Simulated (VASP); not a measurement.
# Gap, carriers and strain in PbS, part 3 of 11

The runs below take PbS at its given cell and follow the band edges through several levels. The start is a computed cell from the Materials Project.

VASP 6.6.1, plane waves and PAW; the level of theory is named at each step.

Still holding for the runs below: LASPH is switched on together with spin-orbit coupling, so the change from the scalar run holds both.

So far, least gap on mesh and path (eV): step 3 (bands on a dense mesh, LDA) 0.305; step 5 (bands with spin-orbit coupling, LDA, spin-orbit coupling) 0.0590.

**6. Effective masses with spin-orbit coupling**

Level of this step: LDA, spin-orbit coupling; plane waves and PAW (Pb_d, S) (VASP).

The masses are taken again with the coupling, at the edges of the step before.

Input file INCAR:

```
SYSTEM = PbS
PREC = Accurate
ENCUT = 400
EDIFF = 1E-08
NELM = 100
ISMEAR = 0
SIGMA = 0.02
LREAL = .FALSE.
ALGO = Normal
GGA = CA
LNONCOLLINEAR = .TRUE.
MAGMOM = 0 0 0 0 0 0
NBANDS = 32
GGA_COMPAT = .FALSE.
LASPH = .TRUE.
LSORBIT = .TRUE.
LORBIT = 11
LWAVE = .FALSE.
LCHARG = .FALSE.
KPAR = 4
```

Input file POSCAR:

```
PbS
1.0
    2.1126620170      1.2197459840      3.4519160000
   -2.1126620170      1.2197459840      3.4519160000
    0.0000000000     -2.4394919680      3.4519160000
Pb S
1 1
Direct
    0.0194340000      0.0194340000      0.0194340000
    0.5249640000      0.5249640000      0.5249640000
```

Input file KPOINTS:

```
Automatic mesh
0
Gamma
8 8 8
0 0 0
```

Input file KPOINTS_OPT:

```
points round the band edges
26
Reciprocal
  0.5083364800   0.5083364800   0.4833270500 1
  0.5083364800   0.5083364800   0.4833270500 1
  0.5056465552   0.5110264048   0.4833270500 1
  0.5110264048   0.5056465552   0.4833270500 1
  0.5067834512   0.5067834512   0.4864331076 1
  0.5098895088   0.5098895088   0.4802209924 1
  0.5039413640   0.5039413640   0.4789319340 1
  0.5127315960   0.5127315960   0.4877221660 1
  0.4982492619   0.5184236981   0.4833270500 1
  0.5184236981   0.4982492619   0.4833270500 1
  0.5025126219   0.5025126219   0.4949747662 1
  0.5141603381   0.5141603381   0.4716793338 1
  0.4918547952   0.4918547952   0.4668453652 1
  0.5248181648   0.5248181648   0.4998087348 1
  0.5056465552   0.5110264048   0.4833270500 1
  0.5110264048   0.5056465552   0.4833270500 1
  0.5067834512   0.5067834512   0.4864331076 1
  0.5098895088   0.5098895088   0.4802209924 1
  0.5039413640   0.5039413640   0.4789319340 1
  0.5127315960   0.5127315960   0.4877221660 1
  0.4982492619   0.5184236981   0.4833270500 1
  0.5184236981   0.4982492619   0.4833270500 1
  0.5025126219   0.5025126219   0.4949747662 1
  0.5141603381   0.5141603381   0.4716793338 1
  0.4918547952   0.4918547952   0.4668453652 1
  0.5248181648   0.5248181648   0.4998087348 1
```

The projector-augmented-wave data sets are Pb_d and S (LDA family, release 64).

Run with:

```bash
$ mpirun -np 4 vasp_ncl
```

What it wrote:

```text
[... set-up lines as in an earlier step ...]
 entering main loop
       N       E                     dE             d eps       ncg     rms          rms(c)
[... 12 cycles as in an earlier step ...]
DAV:  13    -0.103536752770E+02    0.30116E-06   -0.17133E-06 11176   0.169E-02    0.255E-03
DAV:  14    -0.103536752964E+02   -0.19409E-07   -0.19232E-07  9832   0.330E-03    0.839E-04
DAV:  15    -0.103536752989E+02   -0.24779E-08   -0.11915E-08  7832   0.818E-04
   1 F= -.10353675E+02 E0= -.10353675E+02  d E =-.143763E-06  mag=    -0.0000    -0.0000    -0.0000
 Start KPOINTS_OPT (optional k-point list driver)
k-point batch [1-26\26]
       N       E                     dE             ncg
DAV:   1     0.280140135206E+04   -0.10100E+05     1664
DAV:   2    -0.186704803948E+04   -0.46684E+04     1768
DAV:   3    -0.235981274495E+04   -0.49276E+03     2056
DAV:   4    -0.238153216230E+04   -0.21719E+02     1992
DAV:   5    -0.238260273542E+04   -0.10706E+01     2496
DAV:   6    -0.238263204561E+04   -0.29310E-01     2288
DAV:   7    -0.238263252895E+04   -0.48334E-03     2480
DAV:   8    -0.238263253675E+04   -0.78020E-05     2288
DAV:   9    -0.238263253690E+04   -0.14127E-06     2288
DAV:  10    -0.238263253690E+04   -0.29750E-08     1384
```

Run time: 58 s. Hardware: 4 MPI ranks of AMD EPYC 9R45, shared host; peak memory 1.7 GiB; 3.8 min of CPU time.

OUTCAR, selected parts (step 6):

```text
   NELECT =      20.0000    total number of electrons

 E-fermi :   5.2205

 k-point     1 :       0.0000    0.0000    0.0000
  band No.  band energies     occupation
    ...
     16       2.9396      1.00000
     17       3.2821      1.00000
     18       3.2821      1.00000
     19       3.2848      1.00000
     20       3.2848      1.00000
     21       8.7305      0.00000
     22       8.7305      0.00000
     23      10.9865      0.00000
     24      10.9865      0.00000
     25      11.0107      0.00000
    ...

  Total       -1.3241939     -1.3241939     -1.3153105      0.0000000     -0.0000000      0.0000000
  in kB      -39.7512945    -39.7512945    -39.4846200      0.0000000     -0.0000000      0.0000000
  external PRESSURE =     -39.6624030 kB  Pullay stress =       0.0000000 kB

 POSITION                                       TOTAL-FORCE (eV/Angst)
 -----------------------------------------------------------------------------------
      0.00000      0.00000      0.20125         0.000000      0.000000     -0.019287
      0.00000      0.00000      5.43639         0.000000      0.000000      0.019287
 -----------------------------------------------------------------------------------
    total drift:                               -0.000000      0.000000      0.000412

  FREE ENERGIE OF THE ION-ELECTRON SYSTEM (eV)
  ---------------------------------------------------
  free  energy   TOTEN  =       -10.3536752989 eV

  energy  without entropy=      -10.3536751551  energy(sigma->0) =      -10.35367523

 Spin-Orbit-Coupling matrix elements
 Ion:    1  E_soc:     -0.8264628
 Ion:    2  E_soc:     -0.0043336

 magnetization (x)
# of ion       s       p       d       tot
------------------------------------------
    1        0.000  -0.000   0.000  -0.000
    2        0.000   0.000   0.000   0.000
--------------------------------------------------
tot          0.000  -0.000   0.000  -0.000

 magnetization (y)
# of ion       s       p       d       tot
------------------------------------------
    1        0.000   0.000  -0.000   0.000
    2        0.000   0.000   0.000   0.000
--------------------------------------------------
tot          0.000   0.000  -0.000   0.000

[... 10 parts as in an earlier step ...]

[... 8 further parts left out ...]
```

This step gave:

- SCF cycles: 15
- Fermi energy: 5.221 eV
- pressure: -3.966 GPa

The spin moment in the PAW sphere vanishes on all atoms.

On-site spin-orbit energy by atom:

```
atom  on-site spin-orbit energy (eV)
 Pb1                          -0.826
  S2                          -0.004
```

Central differences; holes have negative curvature. Effective masses along the Cartesian axes:

| edge | band from the gap | direction | step (Å⁻¹) | mass (electron masses) |
| --- | --- | --- | --- | --- |
| VBM | -1 | x | 0.008 | -0.3563 |
| VBM | -1 | y | 0.008 | -0.02262 |
| VBM | -1 | z | 0.008 | -0.04135 |
| VBM | -1 | x | 0.03 | -0.1586 |
| VBM | -1 | y | 0.03 | -0.04442 |
| VBM | -1 | z | 0.03 | -0.06897 |
| CBM | 1 | x | 0.008 | 0.8548 |
| CBM | 1 | y | 0.008 | 0.02222 |
| CBM | 1 | z | 0.008 | 0.03987 |
| CBM | 1 | x | 0.03 | 0.2041 |
| CBM | 1 | y | 0.03 | 0.04292 |
| CBM | 1 | z | 0.03 | 0.06491 |

(Continued in part 4 of 11.)

[Lines on the potential files, build, host, timing and source positions are cut from VASP's logs without a mark.]

[Logs are printed without paths, hosts, clocks, repeated set-up lines and the standing remarks that a program may print on its own settings, such as how far it seeks lower states.]

[Hosts, paths, dates, database ids (printed as entryN), source tags and the programs' standing remarks are cut or masked in the printed files.]

[In band tables of VASP the shares of atoms and orbitals are scaled to a sum of 1 inside the atoms' spheres.]
